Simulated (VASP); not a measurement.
# InRh (Pm-3m) in VASP: further runs, part 2 of 2

VASP 6.6.1. Earlier steps stand in the parts before.

## (3) Relaxation of the atoms, r2SCAN

This run uses another cell than the first one, of 17.13 Å³/atom.

POSCAR reads:

```
InRh
1.0
    3.2478257200      0.0000000000      0.0000000000
    0.0000000000      3.2478257200      0.0000000000
    0.0000000000      0.0000000000      3.2478257200
In Rh
1 1
Direct
    0.5000000000      0.5000000000      0.5000000000
    0.0000000000      0.0000000000      0.0000000000
```

INCAR.step1 reads:

```
PREC = Accurate
ENCUT = 520
ISMEAR = -1
SIGMA = 0.1
LREAL = False
LASPH = True
NELM = 80
GGA = PE
ALGO = Normal
EDIFF = 1E-4
LWAVE = True
LCHARG = False
LUSENCCL = False
```

INCAR.step2 reads:

```
PREC = Accurate
ENCUT = 520
EDIFF = 1E-7
ISMEAR = -1
SIGMA = 0.1
LREAL = False
LASPH = True
NELM = 80
ALGO = Normal
ISIF = 2
LWAVE = False
LCHARG = False
METAGGA = R2SCAN
LMIXTAU = True
IBRION = 2
NSW = 50
EDIFFG = -0.01
ISTART = 1
LUSENCCL = False
```

KPOINTS reads:

```
regular mesh
0
Gamma
  10 10 10
```

Potentials or basis: VASP PAW PBE potentials, release 64 (In_d, Rh_pv).

Launch:

```console
$ cat potpaw_PBE.64/In_d/POTCAR potpaw_PBE.64/Rh_pv/POTCAR > POTCAR
$ cp INCAR.step1 INCAR
$ mpirun -np 1 vasp_std > vasp.out
$ cp INCAR.step2 INCAR
$ mpirun -np 1 vasp_std > vasp.out
```

OUTCAR:

```text
PREC = Accurate
   ENCUT = 520
   EDIFF = 1E-7
   ISMEAR = -1
   LREAL = False
   LASPH = True
   NELM = 80
   ISIF = 2
   METAGGA = R2SCAN
   IBRION = 2
   NSW = 50
   EDIFFG = -0.01
   ISTART = 1

 ion  position               nearest neighbor table
   1  0.500  0.500  0.500-   2 2.81   2 2.81   2 2.81   2 2.81   2 2.81   2 2.81   2 2.81   2 2.81

   2  0.000  0.000  0.000-   1 2.81   1 2.81   1 2.81   1 2.81   1 2.81   1 2.81   1 2.81   1 2.81

  LATTYP: Found a simple cubic cell.
[... 696 lines left out ...]

  FORCE on cell =-STRESS in cart. coord.  units (eV):
  Direction    XX          YY          ZZ          XY          YZ          ZX
  --------------------------------------------------------------------------------------
  -------------------------------------------------------------------------------------
  Total       -1.1659437     -1.1659437     -1.1659437      0.0000000      0.0000000     -0.0000000
  in kB      -54.5268022    -54.5268022    -54.5268022      0.0000000      0.0000000     -0.0000000
  external PRESSURE =     -54.5268022 kB  Pullay stress =       0.0000000 kB

 VOLUME and BASIS-vectors are now :
 -----------------------------------------------------------------------------
  energy-cutoff  :      520.00
  volume of cell :       34.26
      direct lattice vectors                 reciprocal lattice vectors
     3.247825720  0.000000000  0.000000000     0.307898294  0.000000000  0.000000000
     0.000000000  3.247825720  0.000000000     0.000000000  0.307898294  0.000000000
     0.000000000  0.000000000  3.247825720     0.000000000  0.000000000  0.307898294

 POSITION                                       TOTAL-FORCE (eV/Angst)
 -----------------------------------------------------------------------------------
      1.62391      1.62391      1.62391         0.000000      0.000000      0.000000
      0.00000      0.00000      0.00000         0.000000      0.000000      0.000000
 -----------------------------------------------------------------------------------
    total drift:                                0.000000      0.000000     -0.000000

  FREE ENERGIE OF THE ION-ELECTRON SYSTEM (eV)
  ---------------------------------------------------
  free  energy   TOTEN  =       -47.7156600179 eV

  energy  without entropy=      -47.6804038775  energy(sigma->0) =      -47.69803195

 reached required accuracy - stopping structural energy minimisation
```

Wall time 2.9 min (1 × NVIDIA H100 80GB with 1 thread of AMD EPYC 7R13 (Zen 3), shared host); peak memory 1.3 GiB.

What came out:

| Property | Result |
| --- | --- |
| Free energy | -47.7157 eV |
| Pressure after relaxing | -5.5 GPa |
| Band gap on the k mesh | zero (bands 14 and 15 overlap by 2.08 eV) |

Final structure:
```xyz
2
Lattice="3.2478 0.0000 0.0000 0.0000 3.2478 0.0000 0.0000 0.0000 3.2478" Properties=species:S:1:pos:R:3 pbc="T T T"
In    1.6239    1.6239    1.6239
Rh    0.0000    0.0000    0.0000
```

Caveat: the relaxation stopped at its first step, so nothing moved; the PAW data sets were made with another functional, which shifts forces and pressure a little; spin-orbit coupling is left out, which moves the levels of the heavy elements.

## (4) Relaxation of the atoms, r2SCAN

This run uses another cell than the first one, of 17.46 Å³/atom.

POSCAR reads:

```
InRh
1.0
    3.2685130700      0.0000000000      0.0000000000
    0.0000000000      3.2685130700      0.0000000000
    0.0000000000      0.0000000000      3.2685130700
In Rh
1 1
Direct
    0.5000000000      0.5000000000      0.5000000000
    0.0000000000      0.0000000000      0.0000000000
```

INCAR.step1 reads:

```
  ALGO = Normal
  EDIFF = 1E-4
  ENCUT = 520
  GGA = PE
  ISMEAR = -1
  LASPH = True
  LCHARG = False
  LREAL = False
  LUSENCCL = False
  LWAVE = True
  NELM = 80
  PREC = Accurate
  SIGMA = 0.1
```

INCAR.step2 reads:

```
  ALGO = Normal
  EDIFF = 1E-7
  EDIFFG = -0.01
  ENCUT = 520
  IBRION = 2
  ISIF = 2
  ISMEAR = -1
  ISTART = 1
  LASPH = True
  LCHARG = False
  LMIXTAU = True
  LREAL = False
  LUSENCCL = False
  LWAVE = False
  METAGGA = R2SCAN
  NELM = 80
  NSW = 50
  PREC = Accurate
  SIGMA = 0.1
```

KPOINTS reads:

```
k-points
0
Gamma
  10 10 10
```

Launch:

```console
$ cat potpaw_PBE.64/In_d/POTCAR potpaw_PBE.64/Rh_pv/POTCAR > POTCAR
$ cp INCAR.step1 INCAR
$ mpirun -np 1 vasp_std > vasp.out
$ cp INCAR.step2 INCAR
$ mpirun -np 1 vasp_std > vasp.out
```

It took 2.9 min on 1 × NVIDIA H100 80GB with 1 thread of AMD EPYC 7R13 (Zen 3), shared host; peak memory 1.3 GiB.

Results (log left out):

```yaml
Free_energy: -47.6882 eV
Pressure_after_relaxing: -8.0 GPa
Band_gap_on_the_k_mesh: zero (bands 14 and 15 overlap by 1.97 eV)
```

Final structure:
```
CELL_PARAMETERS angstrom
3.26851 0.00000 0.00000
0.00000 3.26851 0.00000
0.00000 0.00000 3.26851
ATOMIC_POSITIONS crystal
In 0.50000 0.50000 0.50000
Rh 0.00000 0.00000 0.00000
```

Levels at points of the mesh, in eV from the Fermi level:
| k point | band 12 | band 13 | band 14 | band 15 | band 16 | band 17 |
| --- | --- | --- | --- | --- | --- | --- |
| (0.00, 0.00, 0.00) | -1.24 | -1.24 | -1.24 | 4.76 | 4.76 | 4.76 |
| (0.50, 0.00, 0.00) | -2.52 | -2.52 | -1.32 | 0.05 | 10.21 | 10.71 |
| (0.50, 0.50, 0.00) | -2.21 | -1.79 | -1.79 | -0.49 | 2.72 | 3.52 |
| (0.50, 0.50, 0.50) | -0.44 | -0.44 | 0.35 | 4.28 | 4.28 | 4.28 |

Caveat: the relaxation stopped at its first step, so nothing moved; the PAW data sets were made with another functional, which shifts forces and pressure a little; spin-orbit coupling is left out, which moves the levels of the heavy elements.

## (5) The runs side by side

| cell | gap on the mesh (eV) | pressure (GPa) |
| --- | --- | --- |
| atoms relaxed from a = 3.227 Å, 2 atoms | none | -2.5 |
| atoms relaxed from a = 3.248 Å, 2 atoms | none | -5.5 |
| atoms relaxed from a = 3.269 Å, 2 atoms | none | -8.0 |

Alike in all rows: task relaxation of the atoms; level r2SCAN; potentials or basis VASP PAW PBE potentials, release 64 (In_d, Rh_pv); no spin polarisation; k mesh 10 × 10 × 10; cutoff (eV) 520; smearing fermi-dirac 0.1 eV.

Caveats: the relaxation stopped at its first step, so nothing moved; the PAW data sets were made with another functional, which shifts forces and pressure a little; spin-orbit coupling is left out, which moves the levels of the heavy elements.

Total energies depend on the potentials used, so only differences within one code and one set of settings carry meaning.
